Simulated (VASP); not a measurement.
# CdPt (P4/mmm) in VASP: further runs, part 2 of 2

VASP 6.6.1. Earlier steps stand in the parts before.

## 4. Single point, r2SCAN

This run uses another cell than the first one, of 17.14 Å³/atom.

Input file POSCAR:

```
CdPt
1.0
    2.9854560000      0.0000000000      0.0000000000
    0.0000000000      2.9854560000      0.0000000000
    0.0000000000      0.0000000000      3.8460530000
Cd Pt
1 1
Direct
    0.0000000000      0.0000000000      0.0000000000
    0.5000000000      0.5000000000      0.5000000000
```

Input file INCAR.step1:

```
PREC     = Accurate       # precision mode
ENCUT    = 700            # plane-wave cutoff, eV
ISMEAR   = -1             # smearing method
SIGMA    = 0.1            # smearing width, eV
LREAL    = F              # projectors in reciprocal space
LASPH    = T              # aspherical terms in the spheres
NELM     = 120            # most SCF steps
NBANDS   = 26             # bands
GGA      = PE             # functional
ALGO     = Normal         # electronic algorithm
EDIFF    = 1E-5           # SCF threshold, eV
LWAVE    = T              # write WAVECAR
LCHARG   = F              # write CHGCAR
GGA_COMPAT= F
```

Input file INCAR.step2:

```
PREC     = Accurate       # precision mode
ENCUT    = 700            # plane-wave cutoff, eV
EDIFF    = 1E-6           # SCF threshold, eV
ISMEAR   = -1             # smearing method
SIGMA    = 0.1            # smearing width, eV
LREAL    = F              # projectors in reciprocal space
LASPH    = T              # aspherical terms in the spheres
NELM     = 120            # most SCF steps
ALGO     = Normal         # electronic algorithm
ISIF     = 2              # what is computed and relaxed
LWAVE    = F              # write WAVECAR
LCHARG   = F              # write CHGCAR
METAGGA  = R2SCAN         # meta-GGA
LMIXTAU  = T            
NBANDS   = 26             # bands
ISTART   = 1            
GGA_COMPAT= F
```

Input file KPOINTS:

```
Automatic mesh
0
Gamma
  8 8 6
```

Potentials or basis: VASP PAW PBE potentials, release 64 (Cd_sv_GW, Pt_sv_GW).

Command:

```
> cat potpaw_PBE.64/Cd_sv_GW/POTCAR potpaw_PBE.64/Pt_sv_GW/POTCAR > POTCAR
> cp INCAR.step1 INCAR
> mpirun -np 1 vasp_std > vasp.out
> cp INCAR.step2 INCAR
> mpirun -np 1 vasp_std > vasp.out
```

OUTCAR:

```text
PREC = Accurate
   ENCUT = 700
   EDIFF = 1E-6
   ISMEAR = -1
   LREAL = F
   LASPH = T
   NELM = 120
   ISIF = 2
   METAGGA = R2SCAN
   ISTART = 1

 ion  position               nearest neighbor table
   1  0.000  0.000  0.000-   2 2.86   2 2.86   2 2.86   2 2.86   2 2.86   2 2.86   2 2.86   2 2.86

   2  0.500  0.500  0.500-   1 2.86   1 2.86   1 2.86   1 2.86   1 2.86   1 2.86   1 2.86   1 2.86

  LATTYP: Found a simple tetragonal cell.
 ALAT       =     2.9854560000
 C/A-ratio  =     1.2882631665

  Lattice vectors:

 A1 = (   2.9854560000,   0.0000000000,   0.0000000000)
 A2 = (   0.0000000000,   2.9854560000,   0.0000000000)
 A3 = (   0.0000000000,   0.0000000000,   3.8460530000)

Analysis of symmetry for initial positions (statically):
=====================================================================
 Subroutine PRICEL returns:
 Original cell was already a primitive cell.

 Routine SETGRP: Setting up the symmetry group for a
 simple tetragonal supercell.

 Subroutine GETGRP returns: Found 16 space group operations
 (whereof 16 operations were pure point group operations)
 out of a pool of 16 trial point group operations.

The static configuration has the point symmetry D_4h.

Analysis of symmetry for dynamics (positions and initial velocities):
=====================================================================
 Subroutine PRICEL returns:
 Original cell was already a primitive cell.

 Routine SETGRP: Setting up the symmetry group for a
 simple tetragonal supercell.

 Subroutine GETGRP returns: Found 16 space group operations
 (whereof 16 operations were pure point group operations)
 out of a pool of 16 trial point group operations.

The dynamic configuration has the point symmetry D_4h.

 Subroutine INISYM returns: Found 16 space group operations
 (whereof 16 operations are pure point group operations),
 and found     1 'primitive' translations

----------------------------------------------------------------------------------------

                                     Primitive cell

  volume of cell :      34.2797

  direct lattice vectors                    reciprocal lattice vectors
     2.985456000  0.000000000  0.000000000     0.334957206  0.000000000  0.000000000
     0.000000000  2.985456000  0.000000000     0.000000000  0.334957206  0.000000000
     0.000000000  0.000000000  3.846053000     0.000000000  0.000000000  0.260006817

  length of vectors
     2.985456000  2.985456000  3.846053000     0.334957206  0.334957206  0.260006817

  position of ions in fractional coordinates (direct lattice)
     0.000000000  0.000000000  0.000000000
     0.500000000  0.500000000  0.500000000

  ion indices of the primitive-cell ions
   primitive index   ion index
                 1           1
                 2           2

----------------------------------------------------------------------------------------

 KPOINTS: Automatic mesh

Automatic generation of k-mesh.
 Grid dimensions read from file:
 generate k-points for:    8    8    6

 Generating k-lattice:

  Cartesian coordinates                     Fractional coordinates (reciprocal lattice)
     0.041869651  0.000000000  0.000000000     0.125000000  0.000000000  0.000000000
     0.000000000  0.041869651  0.000000000     0.000000000  0.125000000  0.000000000
     0.000000000  0.000000000  0.043334470     0.000000000  0.000000000  0.166666667

  Length of vectors
     0.041869651  0.041869651  0.043334470

  Shift w.r.t. Gamma in fractional coordinates (k-lattice)
     0.000000000  0.000000000  0.000000000

 Subroutine IBZKPT returns following result:
 ===========================================

 Found     60 irreducible k-points:

 Following reciprocal coordinates:
            Coordinates               Weight
  0.000000  0.000000  0.000000      1.000000
  0.125000  0.000000  0.000000      4.000000
  0.250000  0.000000  0.000000      4.000000
  0.375000  0.000000  0.000000      4.000000
  0.500000  0.000000  0.000000      2.000000
  0.125000  0.125000  0.000000      4.000000
[... 16 lines left out ...]
  0.375000  0.125000  0.166667     16.000000
  0.500000  0.125000  0.166667      8.000000
 [... further k-points ...]
   k-points           NKPTS =     60   k-points in BZ     NKDIM =     60   number of bands    NBANDS=     26
   number of dos      NEDOS =    301   number of ions     NIONS =      2
   total plane-waves  NPLWV =  28224
   dimension x,y,z NGX =    28 NGY =   28 NGZ =   36
   dimension x,y,z NGXF=    56 NGYF=   56 NGZF=   72
   ions per type =               1   1
   NGX,Y,Z   is equivalent  to a cutoff of  15.59, 15.59, 15.56 a.u.
   NGXF,Y,Z  is equivalent  to a cutoff of  31.18, 31.18, 31.12 a.u.
 SYSTEM =  unknown system
   PREC   = accura    normal or accurate (medium, high low for compatibility)
   ISTART =      1    job   : 0-new  1-cont  2-samecut
   ICHARG =      0    charge: 1-file 2-atom 10-const
   ISPIN  =      1    spin polarized calculation?
   LNONCOLLINEAR =      F non collinear calculations
   LSORBIT =      F    spin-orbit coupling
   LASPH  =      T    aspherical Exc in radial PAW
   ENCUT  =  700.0 eV  51.45 Ry    7.17 a.u.   6.44  6.44  8.30*2*pi/ulx,y,z
   NELM   =    120;   NELMIN=  2; NELMDL=  0     # of ELM steps
   EDIFF  = 0.1E-05   stopping-criterion for ELM
   LREAL  =      F    real-space projection
   EDIFFG = 0.1E-04   stopping-criterion for IOM
   NSW    =      0    number of steps for IOM
   IBRION =     -1    ionic relax: 0-MD 1-quasi-New 2-CG
   NFREE  =      0    steps in history (QN), initial steepest desc. (CG)
   ISIF   =      2    stress and relaxation
   ISYM   =      2    0-nonsym 1-usesym 2-fastsym
   POTIM  = 0.5000    time-step for ionic-motion
   TEBEG  =    0.0;   TEEND  =   0.0 temperature during run
   PSTRESS=    0.0 pullay stress
   NELECT =      38.0000    total number of electrons
   NUPDOWN=      -1.0000    fix difference up-down
   EMIN   =  10.00;   EMAX   =-10.00  energy-range for DOS
   EFERMI =   0.00;   METHOD = LEGACY
   ISMEAR =    -1;   SIGMA  =   0.10  broadening in eV -4-tet -1-fermi 0-gaus
   EFERMI_NEDOS =   21; number of points for ismear=-14 and -15
   IALGO  =     38    algorithm
   IMIX   =      4    mixing-type and parameters
     AMIX     =   0.40;   BMIX     =  1.00
     AMIX_MAG =   1.60;   BMIX_MAG =  1.00
  volume/ion in A,a.u.               =      17.14       115.67
  Fermi-wavevector in a.u.,A,eV,Ry     =   1.694301  3.201764 39.057631  2.870655
  Thomas-Fermi vector in A             =   2.775551
   LORBIT       =      0    0 simple, 1 ext, 2 COOP (PROOUT), +10 PAW based schemes
   METAGGA = R2SCAN    functional components
   LHFCALC =     F    Hartree Fock is set to
   AEXX    =    0.0000 exact exchange contribution
   IVDW    =     0    specifies the selected vdW correction
   LEPSILON=     F    determine dielectric tensor
   LRPA    =     F    only Hartree local field effects (RPA)
 non-spin polarized calculation
  energy-cutoff  :      700.00
  volume of cell :       34.28
 maximum number of plane-waves:      1465
 NGX is ok and might be reduce to    28
   NGX = 13   NGY = 13   NGZ = 17

 number of electron      37.9999992 magnetization

 Free energy of the ion-electron system (eV)
  ---------------------------------------------------
  ext. energy  EPLUGINS =         0.00000000
  ---------------------------------------------------
  free energy    TOTEN  =       -72.36025954 eV

  energy without entropy =      -72.34275923  energy(sigma->0) =      -72.35150938

 E-fermi :   8.3897     XC(G=0): -13.8797

 val. band max:        8.3726280765   @ k =   0.5000   0.1250   0.5000
 cond. band min:       8.3951252250   @ k =   0.3750   0.2500   0.5000
 fundamental gap:      0.0224971485
 Fermi energy:         8.3897022427

 k-point     1 :       0.0000    0.0000    0.0000
  band No.  band energies     occupation
      1     -97.0730      2.00000
      2     -91.6703      2.00000
      3     -57.2208      2.00000
      4     -57.2208      2.00000
      5     -57.1768      2.00000
      6     -45.3065      2.00000
[... 18 lines left out ...]
     25      24.4632      0.00000
     26      24.7326      0.00000
[... 644 lines left out ...]
      4     -57.2233      2.00000
      5     -57.1733      2.00000
      6     -45.3491      2.00000
[... 18 lines left out ...]
     25      22.1597      0.00000
     26      23.0167      0.00000

 [... further k-points ...]

------------------------ aborting loop because EDIFF is reached ----------------------------------------

  FORCE on cell =-STRESS in cart. coord.  units (eV):
  Direction    XX          YY          ZZ          XY          YZ          ZX
  --------------------------------------------------------------------------------------
  -------------------------------------------------------------------------------------
  Total       -0.2862990     -0.2862990     -0.2154553      0.0000000      0.0000000      0.0000000
  in kB      -13.3811623    -13.3811623    -10.0700380      0.0000000      0.0000000      0.0000000
  external PRESSURE =     -12.2774542 kB  Pullay stress =       0.0000000 kB

 VOLUME and BASIS-vectors are now :
 -----------------------------------------------------------------------------
  energy-cutoff  :      700.00
  volume of cell :       34.28
      direct lattice vectors                 reciprocal lattice vectors
     2.985456000  0.000000000  0.000000000     0.334957206  0.000000000  0.000000000
     0.000000000  2.985456000  0.000000000     0.000000000  0.334957206  0.000000000
     0.000000000  0.000000000  3.846053000     0.000000000  0.000000000  0.260006817

 POSITION                                       TOTAL-FORCE (eV/Angst)
 -----------------------------------------------------------------------------------
      0.00000      0.00000      0.00000         0.000000      0.000000      0.000000
      1.49273      1.49273      1.92303         0.000000      0.000000      0.000000
 -----------------------------------------------------------------------------------
    total drift:                               -0.000000      0.000000      0.000000

  FREE ENERGIE OF THE ION-ELECTRON SYSTEM (eV)
  ---------------------------------------------------
  free  energy   TOTEN  =       -72.3602595357 eV

  energy  without entropy=      -72.3427592322  energy(sigma->0) =      -72.35150938
```

Wall time 4.5 min (1 thread of Intel Xeon Platinum 8259CL at 2.50GHz (Skylake/Cascade Lake), shared host); peak memory 0.25 GiB.

Results:

```yaml
Free_energy: -72.3603 eV
Pressure: -1.2 GPa
Band_gap_on_the_k_mesh: zero (bands 19 and 20 overlap by 5.86 eV)
```

Levels at points of the mesh, in eV from the Fermi level:
```tsv
k point	band 16	band 17	band 18	band 19	band 20	band 21	band 22	band 23
(0.00, 0.00, 0.00)	-3.65	-1.53	-1.53	-1.05	1.94	7.73	8.95	8.95
(0.50, 0.00, 0.00)	-3.88	-3.29	-2.45	-1.75	0.91	9.23	9.27	10.42
(0.50, 0.50, 0.00)	-2.36	-2.20	0.01	0.18	0.18	4.82	6.18	10.00
(0.00, 0.00, 0.50)	-4.43	-2.39	-2.25	-2.25	-1.14	14.04	14.11	14.11
(0.50, 0.00, 0.50)	-1.97	-1.53	-1.53	-1.45	-0.88	2.64	4.05	14.13
(0.50, 0.50, 0.50)	-4.45	-1.72	0.01	4.25	5.29	5.29	5.49	6.21
```

Caveat: the PAW data sets were made with another functional, which shifts forces and pressure a little; spin-orbit coupling is left out, which moves the levels of the heavy elements.

## 5. Summary

| cell | gap on the mesh (eV) | pressure (GPa) |
| --- | --- | --- |
| a = 2.965, b = 2.965, c = 3.820 Å, 2 atoms | none | 2.0 |
| a = 3.025, b = 3.025, c = 3.897 Å, 2 atoms | none | -6.6 |
| a = 2.985, b = 2.985, c = 3.846 Å, 2 atoms | none | -1.2 |

Alike in all rows: task single point; level r2SCAN; potentials or basis VASP PAW PBE potentials, release 64 (Cd_sv_GW, Pt_sv_GW); no spin polarisation; k mesh 8 × 8 × 6; cutoff (eV) 700; smearing fermi-dirac 0.1 eV.

Caveats: the PAW data sets were made with another functional, which shifts forces and pressure a little; spin-orbit coupling is left out, which moves the levels of the heavy elements; the cell stands under tension (at least some runs).

Absolute energies hang on the potentials; compare differences alone.

The gap in the log of VASP goes by the Fermi energy; the results here count the filled bands.